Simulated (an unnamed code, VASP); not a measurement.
# Cross-check of AgBr between VASP and the unnamed code, part 3 of 3

Wanted: the spread between two codes on one cell, functional and k mesh. The cell is taken from a series of runs on this material, whose earlier steps may have relaxed, scaled, displaced or heated it; both programs get it as it stands.

VASP 6.6.1 and the unnamed code.

So far: Starting point; the unnamed code: dielectric response, PBEsol; VASP: dielectric response, PBEsol; Side by side.

### 5. Other set-ups

Further runs change the set-up of one program: the unnamed code's method, potentials or start, or VASP's data sets, cutoff or form of LDA. The table gives the unnamed code less VASP for each quantity, since a change that brings one quantity closer may part another.

| run | ε∞ xx (%) | ε∞ yy (%) | ε∞ zz (%) |
| --- | --- | --- | --- |
| as above | -1.4 | -1.4 | -1.4 |
| VASP with the data sets Ag_sv_GW and Br_GW and a cutoff of 570 eV | -2.4 | -2.4 | -2.4 |

### 6. The unnamed code: single point, PBEsol

With cell and atoms fixed, the geometry can't cause a difference; cores, projectors, grids and the points listed under the comparison can.

The cell is taken from a series of runs on this material, whose earlier steps may have relaxed, scaled, displaced or heated it; both programs get it as it stands.

Contents of input.yaml:

```yaml
crystal:
  lattice:
    - [0.0, 2.87015, 2.87015]
    - [2.87015, 0.0, 2.87015]
    - [2.87015, 2.87015, 0.0]
  atoms:
    - { symbol: Ag, position: [0.0, 0.0, 0.0] }
    - { symbol: Br, position: [0.5, 0.5, 0.5] }
kpoints:
  mp_grid: { grid: [7, 7, 7] }
  band_path:
    path:
      - [[0.0, 0.0, 0.0], [0.5, 0.0, 0.5], [0.5, 0.25, 0.75], [0.375, 0.375, 0.75], [0.0, 0.0, 0.0], [0.5, 0.5, 0.5], [0.625, 0.25, 0.625], [0.5, 0.25, 0.75], [0.5, 0.5, 0.5], [0.375, 0.375, 0.75]]
      - [[0.625, 0.25, 0.625], [0.5, 0.0, 0.5]]
    npoints: 6
scf:
  occupations: { method: fixed }
  n_extra_bands: 6
hamiltonian:
  xc: pbesol
  pseudopotentials: { kind: nc }
output:
  optics:
    e_range: [0, 14]
    de: 0.025
    sigma: 0.1
    nscf_kmesh: { grid: [10, 10, 10] }
    kdotp_interpolation: "on"
    bands: { spectra_wanted_up_to: 14 }
  write_bands: true
```

Command:

```bash
> dft run input.yaml --threads 4 --pin off --max-ram 8192MiB --backend cpu --events-out ev --progress --plain --runs-dir out
```

Numbers of over 12 decimals in the logs are rounded to 6 here.

Log:

```text
[...]
Crystal: 2 atoms, lattice volume = 47.287 Å³
Basis set: ecut = 1115.666836 eV, 4015 PW (Γ)
Bands: 19, of which v1, the nominal top of the filled ones, is band 13 counted from 1 (12 counted from 0)
Symmetry: 48 space group operations
[...]
k-points: 20 of 343
[...]
--- Band table (eV; the first three rows and the last of 20) ---
  k-point 0: bands = [... 9 lower, 5.3009, 6.1724, 6.1724, 6.1724, 8.6224, 17.9447, 17.9447, 17.9447, ... 2 higher]
  k-point 1: bands = [... 9 lower, 5.3576, 5.7816, 6.7432, 6.7432, 9.6950, 16.3326, 17.4056, 17.4056, ... 2 higher]
  k-point 2: bands = [... 9 lower, 5.4892, 5.8122, 7.5259, 7.5259, 11.1664, 14.8820, 15.8836, 15.8836, ... 2 higher]
  k-point 19: bands = [... 9 lower, 5.6744, 5.8956, 6.0088, 6.8025, 11.7190, 14.6773, 15.8375, 16.1119, ... 2 higher]
[key lines of the parts left out:]
SCF converged after 7 iterations
Free energy (F): -4643.166452 eV
Fermi energy:    8.045261 eV
```

Elapsed: 6.9 s, on 4 threads of Intel Xeon 6975P-C (Granite Rapids), shared host; peak memory 0.85 GiB.

### 7. VASP: single point, PBEsol

The same cell, functional and mesh now go to VASP, with its own data sets and cutoff.

Contents of INCAR:

```
SYSTEM = AgBr
PREC = Accurate
ENCUT = 400
EDIFF = 1E-06
NELM = 100
ISMEAR = 0
SIGMA = 0.01
LREAL = .FALSE.
ALGO = Normal
GGA = PS
NBANDS = 15
LORBIT = 11
LWAVE = .FALSE.
LCHARG = .FALSE.
KPAR = 2
ISIF = 2
```

Contents of POSCAR:

```
AgBr
1.0
    0.0000000000      2.8701500000      2.8701500000
    2.8701500000      0.0000000000      2.8701500000
    2.8701500000      2.8701500000      0.0000000000
Ag Br
1 1
Direct
    0.0000000000      0.0000000000      0.0000000000
    0.5000000000      0.5000000000      0.5000000000
```

Contents of KPOINTS:

```
Automatic mesh
0
Gamma
7 7 7
0 0 0
```

PAW data sets: Ag and Br (PBE family, release 64).

Command:

```bash
> mpirun -np 2 vasp_std
```

Log:

```text
[banner, memory and clock lines left out]
running    2 mpi-ranks, on    1 nodes
[...]
[... a notice as in an earlier step ...]

 LDA part: xc-table for (Slater+PW92), standard interpolation
 POSCAR, INCAR and KPOINTS ok, starting setup
[...]
entering main loop
       N       E                     dE             d eps       ncg     rms          rms(c)
DAV:   1     0.828911998222E+02    0.82891E+02   -0.72693E+03   616   0.854E+02
DAV:   2    -0.295335099596E+01   -0.85845E+02   -0.80750E+02   740   0.200E+02
DAV:   3    -0.580288870649E+01   -0.28495E+01   -0.28449E+01   705   0.382E+01
DAV:   4    -0.581807446909E+01   -0.15186E-01   -0.15185E-01   775   0.302E+00
[...]
DAV:  10    -0.568868025646E+01   -0.67341E-05   -0.24005E-05   726   0.694E-02    0.183E-02
DAV:  11    -0.568868319153E+01   -0.29351E-05   -0.65218E-06   733   0.209E-02    0.607E-03
DAV:  12    -0.568868284630E+01    0.34522E-06   -0.62091E-07   447   0.789E-03
   1 F= -.56886828E+01 E0= -.56886828E+01  d E =-.701293E-33
```

From OUTCAR (step 7):

```text
  Total       -0.5480477     -0.5480477     -0.5480477      0.0000000      0.0000000     -0.0000000
  in kB      -18.5688572    -18.5688572    -18.5688572      0.0000000      0.0000000     -0.0000000
  external PRESSURE =     -18.5688572 kB  Pullay stress =       0.0000000 kB

 POSITION                                       TOTAL-FORCE (eV/Angst)
 -----------------------------------------------------------------------------------
      0.00000      0.00000      0.00000         0.000000      0.000000      0.000000
      2.87015      2.87015      2.87015        -0.000000     -0.000000     -0.000000
 -----------------------------------------------------------------------------------
    total drift:                                0.000000      0.000000      0.000000

  FREE ENERGIE OF THE ION-ELECTRON SYSTEM (eV)
  ---------------------------------------------------
  free  energy   TOTEN  =        -5.6886828463 eV

  energy  without entropy=       -5.6886828463  energy(sigma->0) =       -5.68868285

[... 1 part as in an earlier step ...]

[... 2 further parts left out ...]
[key lines of the parts left out:]
E-fermi :   3.5084
```

The run ends at a pressure of -1.86 GPa.

### 8. Comparison

Compared:

| quantity | unnamed code | VASP | difference |
| --- | --- | --- | --- |
| gap on the k mesh (eV) | 0.577 | 0.576 | +0.001 |

A gap on the mesh is an upper bound, since the band edges may lie between its points.

### 9. Summary of results

```yaml
difference_in_eps_infinity_xx_dielectric_response_pbesol: -1.4 %
difference_in_gap_on_the_k_mesh_single_point_pbesol: 9.6e-4 eV
```

What this shows: The difference in ε∞ xx is -1.4 % (dielectric response, PBEsol), within the 5 % picked in this series as the mark of a large difference. Dielectric response, PBEsol, VASP with the data sets Ag_sv_GW and Br_GW and a cutoff of 570 eV: the difference in ε∞ xx goes from -1.4 to -2.4 %; the difference in ε∞ yy goes from -1.4 to -2.4 %; the difference in ε∞ zz goes from -1.4 to -2.4 %. 1 further run of this series is not shown here. How closely two codes agree says nothing of how well the functional describes the real material.

[Lines on the potential files, build, host, timing and source positions are cut from VASP's logs without a mark.]

[Logs are printed without paths, hosts, clocks, repeated set-up lines and the standing remarks that a program may print on its own settings, such as how far it seeks lower states.]

[Hosts, paths, dates, database ids (printed as entryN), source tags and the programs' standing remarks are cut or masked in the printed files.]
